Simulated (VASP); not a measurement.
# Gap, carriers and strain in PbO, part 2 of 11

Wanted: where the band edges of PbO lie, how heavy the carriers are and how strain moves the gap. The start is a cell from a database of measured crystal structures.

VASP 6.6.1, plane waves and PAW; the level of theory is named at each step.

So far: The starting structure; Relaxation of the atoms.

The database entry behind the starting cell differs from later determinations by our own check (an axis about 0.4 % long against later determinations), so it need not match the best structure at ambient conditions.

**3. Bands on a dense mesh**

Level of this step: LDA; plane waves and PAW (Pb_d, O) (VASP).

A dense even mesh and a path are solved together, since either alone can miss a band edge.

The input, INCAR:

```
SYSTEM = PbO
PREC = Accurate
ENCUT = 520
EDIFF = 1E-06
NELM = 100
ISMEAR = 0
SIGMA = 0.02
LREAL = .FALSE.
ALGO = Normal
GGA = CA
NBANDS = 34
LORBIT = 11
LWAVE = .FALSE.
LCHARG = .FALSE.
KPAR = 4
ISIF = 2
```

The input, POSCAR:

```
PbO
1.0
    3.9900000000      0.0000000000      0.0000000000
    0.0000000000      3.9900000000      0.0000000000
    0.0000000000      0.0000000000      5.0100000000
Pb O
2 2
Direct
    0.0000000000      0.5000000000      0.2333557641
    0.5000000000      0.0000000000      0.7666442359
    0.0000000000      0.0000000000      0.0000000000
    0.5000000000      0.5000000000      0.0000000000
```

The input, KPOINTS:

```
Automatic mesh
0
Gamma
10 10 8
0 0 0
```

The input, KPOINTS_OPT:

```
Line mode
24
Line-mode
Reciprocal
  0.00000000   0.00000000   0.00000000 GAMMA
  0.00000000   0.50000000   0.00000000 X

  0.00000000   0.50000000   0.00000000 X
  0.50000000   0.50000000   0.00000000 M

  0.50000000   0.50000000   0.00000000 M
  0.00000000   0.00000000   0.00000000 GAMMA

  0.00000000   0.00000000   0.00000000 GAMMA
  0.00000000   0.00000000   0.50000000 Z

  0.00000000   0.00000000   0.50000000 Z
  0.00000000   0.50000000   0.50000000 R

  0.00000000   0.50000000   0.50000000 R
  0.50000000   0.50000000   0.50000000 A

  0.50000000   0.50000000   0.50000000 A
  0.00000000   0.00000000   0.50000000 Z

  0.00000000   0.50000000   0.00000000 X
  0.00000000   0.50000000   0.50000000 R

  0.50000000   0.50000000   0.00000000 M
  0.50000000   0.50000000   0.50000000 A
```

Potentials, in the order of the species: Pb_d and O (LDA family, release 64).

Command:

```console
> mpirun -np 4 vasp_std
```

The log of the run:

```text
[... set-up lines as in an earlier step ...]
 entering main loop
       N       E                     dE             d eps       ncg     rms          rms(c)
DAV:   1     0.468055156047E+03    0.46806E+03   -0.18835E+04  7148   0.140E+03
DAV:   2     0.306072660389E+02   -0.43745E+03   -0.40808E+03  7382   0.397E+02
DAV:   3    -0.261867168761E+02   -0.56794E+02   -0.55170E+02  8408   0.156E+02
DAV:   4    -0.287309350620E+02   -0.25442E+01   -0.25353E+01  8630   0.343E+01
DAV:   5    -0.288181570729E+02   -0.87222E-01   -0.87198E-01  9812   0.672E+00    0.119E+01
DAV:   6    -0.246963809772E+02    0.41218E+01   -0.19982E+01 10894   0.325E+01    0.543E+00
DAV:   7    -0.244603514561E+02    0.23603E+00   -0.26278E+00  8940   0.100E+01    0.239E+00
DAV:   8    -0.243963975405E+02    0.63954E-01   -0.50902E-01  8204   0.378E+00    0.673E-01
DAV:   9    -0.243885917039E+02    0.78058E-02   -0.36454E-02 11356   0.135E+00    0.243E-01
DAV:  10    -0.243891022519E+02   -0.51055E-03   -0.93590E-03  9128   0.623E-01    0.854E-02
DAV:  11    -0.243888368676E+02    0.26538E-03   -0.14811E-03 11916   0.291E-01    0.501E-02
DAV:  12    -0.243888082031E+02    0.28665E-04   -0.14797E-04 10818   0.905E-02    0.205E-02
DAV:  13    -0.243888044336E+02    0.37695E-05   -0.38366E-05  8160   0.326E-02    0.366E-03
DAV:  14    -0.243888043246E+02    0.10896E-06   -0.13035E-06  5906   0.890E-03
   1 F= -.24388804E+02 E0= -.24388804E+02  d E =-.265497E-19
 Start KPOINTS_OPT (optional k-point list driver)
k-point batch [1-105\216]
       N       E                     dE             ncg
DAV:   1     0.238558561623E+05   -0.47459E+05     7166
DAV:   2    -0.203741460080E+05   -0.44230E+05     7260
DAV:   3    -0.259938199234E+05   -0.56197E+04     8484
DAV:   4    -0.262553606251E+05   -0.26154E+03     8662
DAV:   5    -0.262644025145E+05   -0.90419E+01     9768
DAV:   6    -0.262647529632E+05   -0.35045E+00     9488
DAV:   7    -0.262647656958E+05   -0.12733E-01    10284
DAV:   8    -0.262647657696E+05   -0.73739E-04     8622
DAV:   9    -0.262647657708E+05   -0.12806E-05     6154
DAV:  10    -0.262647657712E+05   -0.35357E-06     5322
[...]
k-point batch [211-216\216]
       N       E                     dE             ncg
DAV:   1     0.121433691244E+06   -0.75575E+04      408
DAV:   2     0.118952085680E+06   -0.24816E+04      408
DAV:   3     0.118632893168E+06   -0.31919E+03      510
DAV:   4     0.118618639472E+06   -0.14254E+02      472
DAV:   5     0.118618154125E+06   -0.48535E+00      550
DAV:   6     0.118618132612E+06   -0.21513E-01      524
DAV:   7     0.118618131397E+06   -0.12151E-02      608
DAV:   8     0.118618131392E+06   -0.52443E-05      458
DAV:   9     0.118618131392E+06   -0.86380E-07      368
```

The job ended after 3.4 min (4 MPI ranks of AMD EPYC 7R43, shared host; peak memory 1.7 GiB; 14 min of CPU time).

Parts of OUTCAR (step 3):

```text
 Found    105 irreducible k-points:

   k-points           NKPTS =    105   k-points in BZ     NKDIM =    105   number of bands    NBANDS=     34

   NELECT =      40.0000    total number of electrons

 E-fermi :   4.8965

 k-point     1 :       0.0000    0.0000    0.0000
  band No.  band energies     occupation
    ...
     16       0.4036      2.00000
     17       3.0337      2.00000
     18       3.0337      2.00000
     19       3.0631      2.00000
     20       4.7480      2.00000
     21       7.0477      0.00000
     22      10.0250      0.00000
     23      10.4406      0.00000
     24      10.4406      0.00000
     25      11.2893      0.00000
    ...

 k-point     2 :       0.1000    0.0000    0.0000
  band No.  band energies     occupation
    ...
     16       0.4649      2.00000
     17       2.7591      2.00000
     18       2.9651      2.00000
     19       3.0883      2.00000
     20       4.7711      2.00000
     21       7.3383      0.00000
     22       9.5207      0.00000
     23      10.4293      0.00000
     24      10.4918      0.00000
     25      10.9098      0.00000
    ...

  Total       -0.9952057     -0.9952057     -0.4710639      0.0000000      0.0000000      0.0000000
  in kB      -19.9912477    -19.9912477     -9.4625212      0.0000000      0.0000000      0.0000000
  external PRESSURE =     -16.4816722 kB  Pullay stress =       0.0000000 kB

 POSITION                                       TOTAL-FORCE (eV/Angst)
 -----------------------------------------------------------------------------------
      0.00000      1.99500      1.16911         0.000000      0.000000     -0.000585
      1.99500      0.00000      3.84089         0.000000      0.000000      0.000585
      0.00000      0.00000      0.00000         0.000000     -0.000000      0.000000
      1.99500      1.99500      0.00000         0.000000      0.000000      0.000000
 -----------------------------------------------------------------------------------
    total drift:                                0.000000      0.000000      0.000000

  FREE ENERGIE OF THE ION-ELECTRON SYSTEM (eV)
  ---------------------------------------------------
  free  energy   TOTEN  =       -24.3888043246 eV

  energy  without entropy=      -24.3888043246  energy(sigma->0) =      -24.38880432

 total charge
# of ion       s       p       d       tot
------------------------------------------
    1        1.374   0.638   9.879  11.891
    2        1.374   0.638   9.879  11.891
    3        1.568   3.375   0.000   4.943
    4        1.568   3.375   0.000   4.943
--------------------------------------------------
tot          5.883   8.027  19.757  33.667

[... 6 parts as in an earlier step ...]

[... 7 further parts left out ...]
```

This step gave:

- SCF cycles: 14
- bands: 34
- irreducible k-points: 105
- Fermi energy: 4.896 eV
- pressure: -1.648 GPa
- least gap on mesh and path: 1.242 eV
- least direct gap on mesh and path: 2.167 eV
- valence top at k: 0.1, 0.1, 0
- least direct gap at k: 0, 0, 0.1957

The electronic bands at the labelled points (eV, zero at the valence-band top; v1 is the highest filled band, c1 the lowest empty one):

```tsv
point	v4	v3	v2	v1	c1	c2	c3	c4
Γ	-1.74	-1.74	-1.71	-0.03	2.27	5.25	5.66	5.66
0.52 of the way	-2.54	-2.18	-2.00	-0.20	3.49	3.52	5.36	6.00
X	-3.10	-3.10	-1.62	-1.62	3.35	3.35	6.40	6.40
0.48 of the way	-2.22	-2.22	-1.45	-1.45	2.62	2.62	5.43	5.43
M	-1.60	-1.60	-1.10	-1.10	1.24	1.24	5.25	5.25
0.52 of the way	-2.81	-2.71	-1.34	-0.37	3.26	3.49	4.70	4.92
Γ	-1.74	-1.74	-1.71	-0.03	2.27	5.25	5.66	5.66
0.48 of the way	-1.76	-1.76	-1.73	-0.30	1.88	4.60	4.60	4.89
Z	-1.77	-1.77	-1.76	-0.87	1.73	3.99	3.99	4.17
0.48 of the way	-2.30	-2.14	-1.19	-0.87	2.30	2.86	4.56	6.41
R	-3.06	-3.06	-0.96	-0.96	3.04	3.04	6.29	6.29
0.48 of the way	-1.87	-1.87	-1.40	-1.40	3.40	3.40	4.65	4.65
A	-2.19	-2.19	-1.10	-1.10	3.50	3.50	4.67	4.67
0.52 of the way	-2.98	-1.54	-1.34	-0.98	2.36	3.64	3.76	6.49
Z	-1.77	-1.77	-1.76	-0.87	1.73	3.99	3.99	4.17
jump to X	-3.10	-3.10	-1.62	-1.62	3.35	3.35	6.40	6.40
0.48 of the way	-3.08	-3.08	-1.27	-1.27	3.20	3.20	6.48	6.48
R	-3.06	-3.06	-0.96	-0.96	3.04	3.04	6.29	6.29
jump to M	-1.60	-1.60	-1.10	-1.10	1.24	1.24	5.25	5.25
0.48 of the way	-1.89	-1.89	-1.10	-1.10	1.99	1.99	5.46	5.46
A	-2.19	-2.19	-1.10	-1.10	3.50	3.50	4.67	4.67
```

Of the projections kept (Pb, O), the largest for each band there; the rest of the weight can lie on other orbitals:

```tsv
point	v4	v3	v2	v1	c1	c2	c3	c4
Γ	O 0.90	O 0.90	O 0.93	O 0.61	Pb 0.82	Pb 0.93	Pb 0.64	Pb 0.64
X	O 0.80	O 0.80	O 0.60	O 0.60	Pb 0.58	Pb 0.58	Pb 0.56	Pb 0.56
M	Pb 0.57	Pb 0.57	O 0.97	O 0.97	Pb 0.83	Pb 0.83	Pb 0.87	Pb 0.87
Γ	O 0.90	O 0.90	O 0.93	O 0.61	Pb 0.82	Pb 0.93	Pb 0.64	Pb 0.64
Z	O 0.89	O 0.89	O 0.92	O 0.78	Pb 0.92	Pb 0.92	Pb 0.92	Pb 0.87
R	O 0.81	O 0.81	O 0.69	O 0.69	O 0.60	O 0.60	Pb 0.83	Pb 0.83
```

At this level the gap is 1.24 eV. At -1.6 GPa the cell is away from the equilibrium volume of this level: left free, it would shrink.

**4. Effective masses**

Masses follow from the curvature at each edge; two step lengths test the parabola and the numerical noise.

The input, INCAR:

```
SYSTEM = PbO
PREC = Accurate
ENCUT = 520
EDIFF = 1E-08
NELM = 100
ISMEAR = 0
SIGMA = 0.02
LREAL = .FALSE.
ALGO = Normal
GGA = CA
NBANDS = 26
LORBIT = 11
LWAVE = .FALSE.
LCHARG = .FALSE.
KPAR = 4
```

POSCAR is that of step 3.

The input, KPOINTS:

```
Automatic mesh
0
Gamma
8 8 6
0 0 0
```

The input, KPOINTS_OPT:

```
points round the band edges
26
Reciprocal
  0.1000000000   0.1000000000   0.0000000000 1
  0.5000000000   0.5000000000   0.0000000000 1
  0.0949197742   0.1000000000   0.0000000000 1
  0.1050802258   0.1000000000   0.0000000000 1
  0.1000000000   0.0949197742   0.0000000000 1
  0.1000000000   0.1050802258   0.0000000000 1
  0.1000000000   0.1000000000  -0.0063789301 1
  0.1000000000   0.1000000000   0.0063789301 1
  0.0809491533   0.1000000000   0.0000000000 1
  0.1190508467   0.1000000000   0.0000000000 1
  0.1000000000   0.0809491533   0.0000000000 1
  0.1000000000   0.1190508467   0.0000000000 1
  0.1000000000   0.1000000000  -0.0239209879 1
  0.1000000000   0.1000000000   0.0239209879 1
  0.4949197742   0.5000000000   0.0000000000 1
  0.5050802258   0.5000000000   0.0000000000 1
  0.5000000000   0.4949197742   0.0000000000 1
  0.5000000000   0.5050802258   0.0000000000 1
  0.5000000000   0.5000000000  -0.0063789301 1
  0.5000000000   0.5000000000   0.0063789301 1
  0.4809491533   0.5000000000   0.0000000000 1
  0.5190508467   0.5000000000   0.0000000000 1
  0.5000000000   0.4809491533   0.0000000000 1
  0.5000000000   0.5190508467   0.0000000000 1
  0.5000000000   0.5000000000  -0.0239209879 1
  0.5000000000   0.5000000000   0.0239209879 1
```

Command:

```console
> mpirun -np 4 vasp_std
```

The log of the run:

```text
[... set-up lines as in an earlier step ...]
 entering main loop
       N       E                     dE             d eps       ncg     rms          rms(c)
DAV:   1     0.459789897679E+03    0.45979E+03   -0.19936E+04  3120   0.183E+03
DAV:   2     0.330401837200E+02   -0.42675E+03   -0.41480E+03  3236   0.466E+02
DAV:   3    -0.262248046546E+02   -0.59265E+02   -0.57508E+02  4110   0.189E+02
DAV:   4    -0.287412186306E+02   -0.25164E+01   -0.25051E+01  3632   0.408E+01
DAV:   5    -0.288180947154E+02   -0.76876E-01   -0.76791E-01  3840   0.756E+00    0.119E+01
DAV:   6    -0.246779144247E+02    0.41402E+01   -0.25535E+01  4656   0.423E+01    0.538E+00
DAV:   7    -0.244562011040E+02    0.22171E+00   -0.29555E+00  3960   0.129E+01    0.244E+00
DAV:   8    -0.244064881980E+02    0.49713E-01   -0.66219E-01  3486   0.542E+00    0.947E-01
DAV:   9    -0.243880874516E+02    0.18401E-01   -0.85824E-02  5024   0.256E+00    0.237E-01
DAV:  10    -0.243891548452E+02   -0.10674E-02   -0.13498E-02  3732   0.827E-01    0.960E-02
DAV:  11    -0.243888485112E+02    0.30633E-03   -0.25148E-03  5332   0.433E-01    0.625E-02
DAV:  12    -0.243888102692E+02    0.38242E-04   -0.23755E-04  4432   0.148E-01    0.390E-02
DAV:  13    -0.243887936559E+02    0.16613E-04   -0.11140E-04  4928   0.839E-02    0.568E-03
DAV:  14    -0.243887934919E+02    0.16404E-06   -0.94247E-06  4748   0.372E-02    0.507E-03
DAV:  15    -0.243887930732E+02    0.41865E-06   -0.22351E-06  4770   0.165E-02    0.106E-03
DAV:  16    -0.243887930666E+02    0.66511E-08   -0.23690E-07  4614   0.419E-03    0.214E-04
DAV:  17    -0.243887930675E+02   -0.90040E-09   -0.11458E-08  1950   0.850E-04
   1 F= -.24388793E+02 E0= -.24388793E+02  d E =-.490698E-29
 Start KPOINTS_OPT (optional k-point list driver)
k-point batch [1-26\26]
       N       E                     dE             ncg
DAV:   1     0.743071445547E+04   -0.14945E+05     1352
DAV:   2    -0.306067149710E+04   -0.10491E+05     1396
DAV:   3    -0.444769258500E+04   -0.13870E+04     1758
DAV:   4    -0.451830257851E+04   -0.70610E+02     1592
DAV:   5    -0.452054475546E+04   -0.22422E+01     1766
DAV:   6    -0.452064083894E+04   -0.96083E-01     1818
DAV:   7    -0.452064319373E+04   -0.23548E-02     1882
DAV:   8    -0.452064323393E+04   -0.40204E-04     1832
DAV:   9    -0.452064323430E+04   -0.36231E-06     1820
DAV:  10    -0.452064323430E+04   -0.48494E-08     1082
```

It took 59 s on 4 MPI ranks; peak memory 1.1 GiB.

From OUTCAR (step 4):

```text
 Found     60 irreducible k-points:

   NELECT =      40.0000    total number of electrons

 E-fermi :   4.9282

 k-point     1 :       0.0000    0.0000    0.0000
  band No.  band energies     occupation
    ...
     16       0.4036      2.00000
     17       3.0337      2.00000
     18       3.0337      2.00000
     19       3.0630      2.00000
     20       4.7480      2.00000
     21       7.0477      0.00000
     22      10.0250      0.00000
     23      10.4406      0.00000
     24      10.4406      0.00000
     25      11.2894      0.00000
    ...

 k-point     2 :       0.1250    0.0000    0.0000
  band No.  band energies     occupation
    ...
     16       0.4990      2.00000
     17       2.6637      2.00000
     18       2.9271      2.00000
     19       3.0623      2.00000
     20       4.7753      2.00000
     21       7.4818      0.00000
     22       9.2911      0.00000
     23      10.4817      0.00000
     24      10.5203      0.00000
     25      10.7506      0.00000
    ...

  Total       -0.9972830     -0.9972830     -0.4727576      0.0000000      0.0000000      0.0000000
  in kB      -20.0329771    -20.0329771     -9.4965433      0.0000000      0.0000000      0.0000000
  external PRESSURE =     -16.5208325 kB  Pullay stress =       0.0000000 kB

 POSITION                                       TOTAL-FORCE (eV/Angst)
 -----------------------------------------------------------------------------------
      0.00000      1.99500      1.16911         0.000000     -0.000000     -0.001199
      1.99500      0.00000      3.84089        -0.000000     -0.000000      0.001199
      0.00000      0.00000      0.00000        -0.000000      0.000000      0.000000
      1.99500      1.99500      0.00000         0.000000     -0.000000      0.000000
 -----------------------------------------------------------------------------------
    total drift:                                0.000000      0.000000      0.000000

  FREE ENERGIE OF THE ION-ELECTRON SYSTEM (eV)
  ---------------------------------------------------
  free  energy   TOTEN  =       -24.3887930675 eV

  energy  without entropy=      -24.3887930675  energy(sigma->0) =      -24.38879307

[... 11 parts as in an earlier step ...]

[... 4 further parts left out ...]
```

This step gave:

| Item | Value |
| --- | --- |
| SCF cycles | 17 |
| bands | 26 |
| irreducible k-points | 60 |
| Fermi energy | 4.928 eV |
| pressure | -1.652 GPa |
| least direct gap at k | 0, 0, 0.1667 |

Central differences; holes have negative curvature. Effective masses along the Cartesian axes:

```tsv
edge	band from the gap	direction	step (Å⁻¹)	mass (electron masses)
VBM	-1	x	0.008	-2.761
VBM	-1	y	0.008	-2.761
VBM	-1	z	0.008	-1.455
VBM	-1	x	0.03	-2.749
VBM	-1	y	0.03	-2.749
VBM	-1	z	0.03	-1.453
CBM	1	x	0.008	0.2904
CBM	2	x	0.008	0.2904
CBM	1	y	0.008	0.2904
CBM	2	y	0.008	0.2904
CBM	1	z	0.008	0.4152
CBM	2	z	0.008	0.4152
CBM	1	x	0.03	0.2917
CBM	2	x	0.03	0.2917
CBM	1	y	0.03	0.2917
CBM	2	y	0.03	0.2917
CBM	1	z	0.03	0.4134
CBM	2	z	0.03	0.4134
```

The run ends at a pressure of -1.65 GPa, with forces up to 0.0012 eV/Å.

(Part 2 of 11 ends here.)

[Lines on the potential files, build, host, timing and source positions are cut from VASP's logs without a mark.]

[Logs are printed without paths, hosts, clocks, repeated set-up lines and the standing remarks that a program may print on its own settings, such as how far it seeks lower states.]

[Hosts, paths, dates, database ids (printed as entryN), source tags and the programs' standing remarks are cut or masked in the printed files.]

[In band tables of VASP the shares of atoms and orbitals are scaled to a sum of 1 inside the atoms' spheres.]
